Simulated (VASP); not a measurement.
An input for VASP 6.6.1 (ZrNi2P2):

The input run.py:

```python
from ase.calculators.vasp import Vasp
from ase.eos import EquationOfState
from ase.io import Trajectory
from ase.io import read
from ase.units import GPa

atoms = read('ZrNi2P2.xyz')
atoms.set_initial_magnetic_moments([0.0, 1.0, -1.0, 0.0, 0.0])
calc = Vasp(
    directory='calc',
    xc='lda',
    pp='LDA',
    setups='minimal',
    prec='Accurate',
    encut=500,
    ediff=1e-07,
    ismear=2,
    sigma=0.2,
    lreal=False,
    lasph=True,
    nelm=120,
    algo='Normal',
    isif=2,
    lwave=False,
    lcharg=False,
    ispin=2,
    lorbit=11,
    lmaxmix=4,
    ivdw=12,
    isym=3,
    kpts=[10, 10, 10],
    gamma=True,
)
atoms.calc = calc
cell = atoms.cell.copy()
volumes, energies = [], []
traj = Trajectory('eos.traj', 'w')
for x in [0.94, 0.96, 0.98, 1.0, 1.02, 1.04, 1.06]:
    atoms.set_cell(cell * x ** (1 / 3), scale_atoms=True)
    volumes.append(atoms.get_volume())
    energies.append(atoms.get_potential_energy())
    traj.write(atoms)
    print(f'{x:5.2f} {volumes[-1]:12.5f} {energies[-1]:14.6f}')

v0, e0, B = EquationOfState(volumes, energies, eos='sj').fit()
print(f'V0 = {v0:.4f} A^3, E0 = {e0:.6f} eV, B = {B / GPa:.2f} GPa')
```

ZrNi2P2.xyz

```xyz
5
Lattice="-1.8742630000 1.8260420000 4.7612160000 1.8401830000 -1.8544350000 4.7590160000 1.8887240000 1.8688970000 -4.7722050000" Properties=species:S:1:pos:R:3 pbc="T T T"
Zr     0.0000000000      0.0000000000      0.0000000000
Ni    -0.0012895000      1.8403712500      2.3745635000
Ni     1.8559335000      0.0001327500      2.3734635000
P     -0.0130273867     -0.0108534798      3.6391943641
P     -0.0210526133     -0.0175395202      5.8810376359
```

Potentials or basis: VASP PAW LDA potentials, release 64 (Zr_sv, Ni, P).

Run with:

```bash
$ python run.py
```

Question: What does the program do with it?

Answer: The run stopped without a result. It printed:

Output:

```text
ase.calculators.calculator.CalculationFailed: vasp in <dir> returned an error: 1 stderr is in vasp.out
```

OUTCAR:

```text
ENCUT = 500.000000
   EDIFF = 1.00e-07
   PREC = Accurate
   ISIF = 2
   ISMEAR = 2
   ISPIN = 2
   ISYM = 3
   LORBIT = 11
   NELM = 120
   IVDW = 12
   LASPH = .TRUE.
   LREAL = .FALSE.
```

Among its messages:

```text
Unsupported xc functional, please specify VDW_S6, VDW_S8, VDW_A1 and VDW_A2 in the INCAR file. ---->  I REFUSE TO CONTINUE WITH THIS SICK JOB ... BYE!!! <----
```

Run time: the LDA+D3(BJ) equation of state behind this (5 atoms in its input) lasted 3.7 s of wall time on one MPI rank of Intel Xeon Platinum 8259CL (Skylake/Cascade Lake). The host was shared with other jobs, which can slow a run.
